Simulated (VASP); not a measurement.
# CdBr2 (R-3m) in VASP: further runs

CdBr2 is run at these levels: PBEsol; tasks: single point.

All numbers are computed with VASP 6.6.1; they aren't measurements. Logs are shortened: lines on timing, memory, paths and dates and some standing lists are left out, and cuts for length are marked.

### 1 The cell of the first run

It takes space group R-3m (No. 166, trigonal). Conventional cell: a = 3.831 Å, b = 3.831 Å, c = 19.230 Å, α = 90.00°, β = 90.00°, γ = 120.00°. Cd (site symmetry -3m) has 6 Br at 2.73 Å within 3.6 Å. Within 3.6 Å of Br (site symmetry 3m) lie 3 Cd at 2.73 Å.

### 2 Single point, PBEsol (strain -0.030 along x and y, +0.030 along z)

INCAR reads:

```
PREC = Accurate
ENCUT = 520
EDIFF = 1E-6
ISMEAR = 0
SIGMA = 0.05
LREAL = False
LASPH = True
NELM = 100
ALGO = Normal
ISIF = 2
LWAVE = False
LCHARG = True
GGA = PS
LELF = True
LVHAR = True
NBANDS = 20
```

KPOINTS reads:

```
Automatic mesh
0
Gamma
  6 6 6
```

POSCAR reads:

```
CdBr2
1.0
    1.9157499276      1.1060587364      6.4100299000
   -1.9157499276      1.1060587364      6.4100299000
    0.0000000000     -2.2121174728      6.4100299000
Cd Br
1 2
Direct
    0.0000000000      0.0000000000      0.0000000000
    0.2500000000      0.2500000000      0.2500000000
    0.7500000000      0.7500000000      0.7500000000
```

Potentials or basis: VASP PAW PBE potentials, release 64 (Cd, Br).

Run with:

```console
cat potpaw_PBE.64/Cd/POTCAR potpaw_PBE.64/Br/POTCAR > POTCAR
mpirun -np 1 vasp_std > vasp.out
```

OUTCAR:

```text
PREC = Accurate
   ENCUT = 520
   EDIFF = 1E-6
   ISMEAR = 0
   LREAL = False
   LASPH = True
   NELM = 100
   ISIF = 2
   GGA = PS

 ion  position               nearest neighbor table
   1  0.000  0.000  0.000-   3 2.73   3 2.73   2 2.73   2 2.73   3 2.73   2 2.73
   2  0.250  0.250  0.250-   1 2.73   1 2.73   1 2.73
   3  0.750  0.750  0.750-   1 2.73   1 2.73   1 2.73

  LATTYP: Found a trigonal (rhomboedric) cell.
 ALAT       =     6.7809989701
 COS(alpha) =     0.8403678825

  Lattice vectors:

 A1 = (   1.9157499276,   1.1060587364,   6.4100299000)
 A2 = (  -1.9157499276,   1.1060587364,   6.4100299000)
 A3 = (   0.0000000000,  -2.2121174728,   6.4100299000)

Analysis of symmetry for initial positions (statically):
=====================================================================
 Subroutine PRICEL returns:
 Original cell was already a primitive cell.

 Routine SETGRP: Setting up the symmetry group for a
 trigonal (rhombohedral) supercell.

 Subroutine GETGRP returns: Found 12 space group operations
 (whereof 12 operations were pure point group operations)
 out of a pool of 12 trial point group operations.

The static configuration has the point symmetry D_3d.

Analysis of symmetry for dynamics (positions and initial velocities):
=====================================================================
 Subroutine PRICEL returns:
 Original cell was already a primitive cell.

 Routine SETGRP: Setting up the symmetry group for a
 trigonal (rhombohedral) supercell.

 Subroutine GETGRP returns: Found 12 space group operations
 (whereof 12 operations were pure point group operations)
 out of a pool of 12 trial point group operations.

The dynamic configuration has the point symmetry D_3d.

 Subroutine INISYM returns: Found 12 space group operations
 (whereof 12 operations are pure point group operations),
 and found     1 'primitive' translations

----------------------------------------------------------------------------------------

                                     Primitive cell

  volume of cell :      81.4945

  direct lattice vectors                    reciprocal lattice vectors
     1.915749928  1.106058736  6.410029900     0.260994398  0.150685186  0.052001838
    -1.915749928  1.106058736  6.410029900    -0.260994398  0.150685186  0.052001838
     0.000000000 -2.212117473  6.410029900     0.000000000 -0.301370372  0.052001838

  length of vectors
     6.780998970  6.780998970  6.780998970     0.305823957  0.305823957  0.305823957

  position of ions in fractional coordinates (direct lattice)
     0.000000000  0.000000000  0.000000000
     0.250000000  0.250000000  0.250000000
     0.750000000  0.750000000  0.750000000

  ion indices of the primitive-cell ions
   primitive index   ion index
                 1           1
                 2           2
                 3           3

----------------------------------------------------------------------------------------

 KPOINTS: Automatic mesh

Automatic generation of k-mesh.
 Grid dimensions read from file:
 generate k-points for:    6    6    6

 Generating k-lattice:

  Cartesian coordinates                     Fractional coordinates (reciprocal lattice)
     0.043499066  0.025114198  0.008666973     0.166666667 -0.000000000 -0.000000000
    -0.043499066  0.025114198  0.008666973    -0.000000000  0.166666667 -0.000000000
     0.000000000 -0.050228395  0.008666973    -0.000000000 -0.000000000  0.166666667

  Length of vectors
     0.050970659  0.050970659  0.050970659

  Shift w.r.t. Gamma in fractional coordinates (k-lattice)
     0.000000000  0.000000000  0.000000000

 Subroutine IBZKPT returns following result:
 ===========================================

 Found     32 irreducible k-points:

 Following reciprocal coordinates:
            Coordinates               Weight
  0.000000  0.000000  0.000000      1.000000
  0.166667 -0.000000  0.000000      6.000000
  0.333333 -0.000000 -0.000000      6.000000
  0.500000  0.000000 -0.000000      3.000000
  0.166667  0.166667  0.000000      6.000000
  0.333333  0.166667 -0.000000     12.000000
[... 16 lines left out ...]
  0.500000  0.500000  0.166667      6.000000
 -0.333333  0.500000  0.166667     12.000000
 [... further k-points ...]
   k-points           NKPTS =     32   k-points in BZ     NKDIM =     32   number of bands    NBANDS=     20
   number of dos      NEDOS =    301   number of ions     NIONS =      3
   total plane-waves  NPLWV = 125000
   dimension x,y,z NGX =    50 NGY =   50 NGZ =   50
   dimension x,y,z NGXF=   100 NGYF=  100 NGZF=  100
   ions per type =               1   2
   NGX,Y,Z   is equivalent  to a cutoff of  12.26, 12.26, 12.26 a.u.
   NGXF,Y,Z  is equivalent  to a cutoff of  24.52, 24.52, 24.52 a.u.
 SYSTEM =  unknown system
   PREC   = accura    normal or accurate (medium, high low for compatibility)
   ISTART =      0    job   : 0-new  1-cont  2-samecut
   ICHARG =      2    charge: 1-file 2-atom 10-const
[... 36 lines left out ...]
   LRPA    =     F    only Hartree local field effects (RPA)
 non-spin polarized calculation
 Gauss-broadening in eV      SIGMA  =   0.05
  energy-cutoff  :      520.00
  volume of cell :       81.49
 maximum number of plane-waves:      2212
   NGX = 25   NGY = 25   NGZ = 25

 number of electron      25.9999998 magnetization

 Free energy of the ion-electron system (eV)
  ---------------------------------------------------
  ext. energy  EPLUGINS =         0.00000000
  ---------------------------------------------------
  free energy    TOTEN  =        -7.39220834 eV

  energy without entropy =       -7.39220834  energy(sigma->0) =       -7.39220834

 E-fermi :   0.5735     XC(G=0):  -9.1971

 val. band max:        0.3124231953   @ k =   0.5000   0.5000   0.5000
 cond. band min:       3.1390832513   @ k =   0.0000   0.0000   0.0000
 fundamental gap:      2.8266600560
 Fermi energy:         0.5734582804

 k-point     1 :       0.0000    0.0000    0.0000
  band No.  band energies     occupation
      1     -13.9240      2.00000
      2     -13.2801      2.00000
      3      -6.8617      2.00000
      4      -6.8617      2.00000
      5      -6.7551      2.00000
      6      -6.5104      2.00000
[... 12 lines left out ...]
     19      10.8686      0.00000
     20      11.2021      0.00000

 k-point     2 :       0.1667   -0.0000    0.0000
  band No.  band energies     occupation
      1     -13.7831      2.00000
      2     -13.2535      2.00000
      3      -6.8182      2.00000
      4      -6.8176      2.00000
      5      -6.6731      2.00000
      6      -6.5348      2.00000
[... 12 lines left out ...]
     19      10.5356      0.00000
     20      11.3023      0.00000

 k-point     3 :       0.3333   -0.0000   -0.0000
  band No.  band energies     occupation
      1     -13.4723      2.00000
      2     -13.2027      2.00000
      3      -6.7814      2.00000
      4      -6.7643      2.00000
      5      -6.5901      2.00000
      6      -6.4744      2.00000
[... 12 lines left out ...]
     19       9.6036      0.00000
     20      10.9107      0.00000

 k-point     4 :       0.5000    0.0000   -0.0000
  band No.  band energies     occupation
      1     -13.2900      2.00000
      2     -13.1877      2.00000
      3      -6.7869      2.00000
      4      -6.7752      2.00000
      5      -6.6065      2.00000
      6      -6.3792      2.00000
[... 12 lines left out ...]
     19      10.1201      0.00000
     20      10.9783      0.00000

 k-point     5 :       0.1667    0.1667    0.0000
  band No.  band energies     occupation
      1     -13.7736      2.00000
      2     -13.2652      2.00000
      3      -6.8180      2.00000
      4      -6.8111      2.00000
      5      -6.6765      2.00000
      6      -6.5344      2.00000
[... 12 lines left out ...]
     19      10.4484      0.00000
     20      11.1461      0.00000
[... 353 lines left out ...]
      6      -6.4680      2.00000
[... 12 lines left out ...]
     19      10.5088      0.00000
     20      11.2017      0.00000

 k-point    22 :      -0.1667    0.3333    0.1667
  band No.  band energies     occupation
      1     -13.2930      2.00000
      2     -13.1873      2.00000
      3      -6.7619      2.00000
      4      -6.6954      2.00000
      5      -6.5559      2.00000
      6      -6.4635      2.00000
[... 12 lines left out ...]
     19      10.2505      0.00000
     20      11.3151      0.00000

 k-point    23 :       0.5000    0.5000    0.1667
  band No.  band energies     occupation
      1     -13.3924      2.00000
      2     -13.2864      2.00000
      3      -6.7782      2.00000
      4      -6.7616      2.00000
      5      -6.5759      2.00000
      6      -6.4948      2.00000
[... 12 lines left out ...]
     19      10.2066      0.00000
     20      11.4056      0.00000

 k-point    24 :      -0.3333    0.5000    0.1667
  band No.  band energies     occupation
      1     -13.2427      2.00000
      2     -13.2367      2.00000
      3      -6.7521      2.00000
      4      -6.7002      2.00000
      5      -6.5624      2.00000
      6      -6.4721      2.00000
[... 12 lines left out ...]
     19      10.6676      0.00000
     20      11.6505      0.00000

 [... further k-points ...]
[... 5 lines left out ...]
  --------------------------------------------------------------------------------------
  -------------------------------------------------------------------------------------
  Total        1.6810880      1.6810880      0.7658413      0.0000000      0.0000000      0.0000000
  in kB       33.0500956     33.0500956     15.0563972      0.0000000      0.0000000      0.0000000
  external PRESSURE =      27.0521962 kB  Pullay stress =       0.0000000 kB

 VOLUME and BASIS-vectors are now :
 -----------------------------------------------------------------------------
  energy-cutoff  :      520.00
  volume of cell :       81.49
      direct lattice vectors                 reciprocal lattice vectors
     1.915749928  1.106058736  6.410029900     0.260994398  0.150685186  0.052001838
    -1.915749928  1.106058736  6.410029900    -0.260994398  0.150685186  0.052001838
     0.000000000 -2.212117473  6.410029900     0.000000000 -0.301370372  0.052001838

 POSITION                                       TOTAL-FORCE (eV/Angst)
 -----------------------------------------------------------------------------------
      0.00000      0.00000      0.00000         0.000000     -0.000000     -0.000000
      0.00000      0.00000      4.80752        -0.000000     -0.000000     -0.140113
      0.00000      0.00000     14.42257        -0.000000      0.000000      0.140113
 -----------------------------------------------------------------------------------
    total drift:                               -0.000000     -0.000000     -0.000000

  FREE ENERGIE OF THE ION-ELECTRON SYSTEM (eV)
  ---------------------------------------------------
  free  energy   TOTEN  =        -7.3922083366 eV

  energy  without entropy=       -7.3922083366  energy(sigma->0) =       -7.39220834
```

It took 63 s on 1 thread of Intel Xeon Platinum 8559C (Emerald Rapids), shared host; peak memory 0.35 GiB.

What came out:

```
Free energy            : -7.3922 eV
Pressure               : 2.7 GPa
Largest force          : 0.140 eV/Å
Band gap on the k mesh : 2.83 eV (least direct gap 2.94 eV)
```

Forces in eV/Å, atoms in the order of the input:
```
Cd   0.000  0.000  0.000
Br   0.000  0.000 -0.140
Br   0.000  0.000  0.140
```

Levels at points of the mesh, in eV from the valence-band top:
```csv
k point,band 11,band 12,band 13,band 14,band 15,band 16
"(0.00, 0.00, 0.00)",-0.48,-0.11,-0.11,2.83,5.27,8.18
"(0.50, 0.00, 0.00)",-1.47,-0.99,-0.43,4.03,6.20,7.61
"(0.50, 0.50, 0.00)",-1.65,-0.20,-0.17,3.27,5.31,7.35
"(0.50, 0.50, 0.50)",-0.60,0.00,0.00,4.22,5.26,8.41
```

Caveat: the cell differs from its parent crystal (strain -0.030 along x and y, +0.030 along z); the PAW data sets were made with another functional, which shifts forces and pressure a little.

### 3 Single point, PBEsol (strain +0.000 along x and y, -0.030 along z)

INCAR reads:

```
ALGO = Normal
EDIFF = 1E-7
ENCUT = 520
GGA = PS
ISIF = 2
ISMEAR = 0
LASPH = True
LCHARG = False
LREAL = False
LWAVE = False
NBANDS = 20
NELM = 100
PREC = Accurate
SIGMA = 0.05
```

KPOINTS reads:

```
k-points
0
Gamma
  6 6 6
```

POSCAR reads:

```
CdBr2
1.0
    1.9749999253      1.1402667385      6.0366301000
   -1.9749999253      1.1402667385      6.0366301000
    0.0000000000     -2.2805334771      6.0366301000
Cd Br
1 2
Direct
    0.0000000000      0.0000000000      0.0000000000
    0.2500000000      0.2500000000      0.2500000000
    0.7500000000      0.7500000000      0.7500000000
```

Potentials or basis: VASP PAW PBE potentials, release 64 (Cd, Br).

Run with:

```console
cat potpaw_PBE.64/Cd/POTCAR potpaw_PBE.64/Br/POTCAR > POTCAR
mpirun -np 1 vasp_std > vasp.out
```

It took 55 s on 1 thread of Intel Xeon Platinum 8559C (Emerald Rapids), shared host; peak memory 0.33 GiB.

It converged, with:

```
Free energy            : -7.4094 eV
Pressure               : 2.4 GPa
Largest force          : 0.278 eV/Å
Band gap on the k mesh : 2.73 eV (least direct gap 2.90 eV)
```

Forces in eV/Å, atoms in the order of the input:
```
Cd   0.000  0.000  0.000
Br   0.000  0.000 -0.278
Br   0.000  0.000  0.278
```

Stress tensor (GPa, compression positive):
```
2.17 0.00 0.00
0.00 2.17 0.00
0.00 0.00 2.84
```

Levels at points of the mesh, in eV from the valence-band top:
```csv
k point,band 10,band 11,band 12,band 13,band 14,band 15,band 16,band 17
"(0.00, 0.00, 0.00)",-0.63,-0.30,-0.30,-0.17,2.73,4.99,7.70,7.70
"(0.50, 0.00, 0.00)",-1.91,-1.63,-0.97,-0.51,4.12,6.26,8.26,8.71
"(0.50, 0.50, 0.00)",-1.88,-1.40,-0.14,-0.03,3.32,5.47,7.42,8.19
"(0.50, 0.50, 0.50)",-0.80,-0.80,-0.13,-0.13,4.18,5.14,8.02,8.02
```

Caveat: the cell differs from its parent crystal (strain +0.000 along x and y, -0.030 along z); the PAW data sets were made with another functional, which shifts forces and pressure a little. A k mesh can miss the band edges.

### 4 Single point, PBEsol (strain -0.015 along x and y, +0.000 along z)

INCAR reads:

```
PREC     = Accurate       # precision mode
ENCUT    = 520            # plane-wave cutoff, eV
EDIFF    = 1E-7           # SCF threshold, eV
ISMEAR   = 0              # smearing method
SIGMA    = 0.05           # smearing width, eV
LREAL    = False          # projectors in reciprocal space
LASPH    = True           # aspherical terms in the spheres
NELM     = 80             # most SCF steps
ALGO     = Normal         # electronic algorithm
ISIF     = 2              # what is computed and relaxed
LWAVE    = False          # write WAVECAR
LCHARG   = False          # write CHGCAR
GGA      = PS             # functional
NBANDS   = 20             # bands
```

KPOINTS reads:

```
Automatic mesh
0
Gamma
  6 6 6
```

POSCAR reads:

```
CdBr2
1.0
    1.9453749264      1.1231627374      6.2233300000
   -1.9453749264      1.1231627374      6.2233300000
    0.0000000000     -2.2463254749      6.2233300000
Cd Br
1 2
Direct
    0.0000000000      0.0000000000      0.0000000000
    0.2500000000      0.2500000000      0.2500000000
    0.7500000000      0.7500000000      0.7500000000
```

Run with:

```console
cat potpaw_PBE.64/Cd/POTCAR potpaw_PBE.64/Br/POTCAR > POTCAR
mpirun -np 1 vasp_std > vasp.out
```

Run time: 71 s. Hardware: 1 thread of Intel Xeon Platinum 8559C (Emerald Rapids), shared host; peak memory 0.35 GiB.

It converged, with:

```
Free energy            : -7.4111 eV
Pressure               : 2.5 GPa
Largest force          : 0.214 eV/Å
Band gap on the k mesh : 2.86 eV (least direct gap 3.00 eV)
```

Forces on the atoms (eV/Å):
```
Cd   0.000  0.000  0.000
Br   0.000  0.000 -0.214
Br   0.000  0.000  0.214
```

Stress tensor (GPa, compression positive):
```
2.70 0.00 0.00
0.00 2.70 0.00
0.00 0.00 2.19
```

Levels at points of the mesh, in eV from the valence-band top:
```csv
k point,band 11,band 12,band 13,band 14,band 15,band 16
"(0.00, 0.00, 0.00)",-0.28,-0.14,-0.14,2.86,5.19,8.00
"(0.50, 0.00, 0.00)",-1.48,-0.91,-0.40,4.15,6.30,8.00
"(0.50, 0.50, 0.00)",-1.50,-0.09,-0.04,3.37,5.47,7.44
"(0.50, 0.50, 0.50)",-0.64,0.00,0.00,4.28,5.26,8.27
```

Caveat: the cell differs from its parent crystal (strain -0.015 along x and y, +0.000 along z); the PAW data sets were made with another functional, which shifts forces and pressure a little. A k mesh can miss the band edges.

### 5 Single point, PBEsol (strain +0.000 along x and y, -0.015 along z)

INCAR reads:

```
SYSTEM = CdBr2
ALGO     = Normal         ! electronic algorithm
EDIFF    = 1E-6           ! SCF threshold, eV
ENCUT    = 520            ! plane-wave cutoff, eV
GGA      = PS             ! functional
ISIF     = 2              ! what is computed and relaxed
ISMEAR   = 0              ! smearing method
LASPH    = .True.         ! aspherical terms in the spheres
LCHARG   = .False.        ! write CHGCAR
LREAL    = .False.        ! projectors in reciprocal space
LWAVE    = .False.        ! write WAVECAR
NBANDS   = 20             ! bands
NELM     = 60             ! most SCF steps
PREC     = Accurate       ! precision mode
SIGMA    = 0.05           ! smearing width, eV
```

KPOINTS reads:

```
k-points
0
Gamma
  6 6 6
  0 0 0
```

POSCAR reads:

```
CdBr2
1.0
    1.9749999253      1.1402667385      6.1299800500
   -1.9749999253      1.1402667385      6.1299800500
    0.0000000000     -2.2805334771      6.1299800500
Cd Br
1 2
Direct
    0.0000000000      0.0000000000      0.0000000000
    0.2500000000      0.2500000000      0.2500000000
    0.7500000000      0.7500000000      0.7500000000
```

Run with:

```console
cat potpaw_PBE.64/Cd/POTCAR potpaw_PBE.64/Br/POTCAR > POTCAR
mpirun -np 1 vasp_std > vasp.out
```

Run time: 67 s. Hardware: 1 thread of Intel Xeon Platinum 8559C (Emerald Rapids), shared host; peak memory 0.36 GiB.

The run converged. Its results:

- Free energy: -7.4279 eV
- Pressure: 1.6 GPa
- Largest force: 0.153 eV/Å
- Band gap on the k mesh: 2.73 eV (least direct gap 2.92 eV)

Forces in eV/Å, atoms in the order of the input:
```
Cd   0.000  0.000  0.000
Br   0.000  0.000 -0.153
Br   0.000  0.000  0.153
```

Stress tensor (GPa, compression positive):
```
1.50 0.00 0.00
0.00 1.50 0.00
0.00 0.00 1.86
```

Levels at points of the mesh, in eV from the valence-band top:
```csv
k point,band 11,band 12,band 13,band 14,band 15,band 16
"(0.00, 0.00, 0.00)",-0.24,-0.24,-0.19,2.73,5.07,7.79
"(0.50, 0.00, 0.00)",-1.54,-0.93,-0.47,4.08,6.28,8.14
"(0.50, 0.50, 0.00)",-1.39,-0.13,-0.03,3.32,5.47,7.45
"(0.50, 0.50, 0.50)",-0.72,-0.09,-0.09,4.14,5.17,8.08
```

Caveat: the cell differs from its parent crystal (strain +0.000 along x and y, -0.015 along z); the PAW data sets were made with another functional, which shifts forces and pressure a little. A k mesh can miss the band edges.

### 6 Overview

| cell | gap on the mesh (eV) | pressure (GPa) | largest force (eV/Å) |
| --- | --- | --- | --- |
| a = 6.781 Å, angles 32.8°, 3 atoms | 2.83 | 2.7 | 0.14 |
| a = 6.453 Å, angles 35.6°, 3 atoms | 2.73 | 2.4 | 0.28 |
| a = 6.616 Å, angles 34.2°, 3 atoms | 2.86 | 2.5 | 0.21 |
| a = 6.540 Å, angles 35.2°, 3 atoms | 2.73 | 1.6 | 0.15 |

Alike in all rows: task single point; level PBEsol; potentials or basis VASP PAW PBE potentials, release 64 (Cd, Br); no spin polarisation; k mesh 6 × 6 × 6; cutoff (eV) 520; smearing gaussian 0.05 eV.

Caveats: the PAW data sets were made with another functional, which shifts forces and pressure a little.

Absolute energies hang on the potentials; compare differences alone.
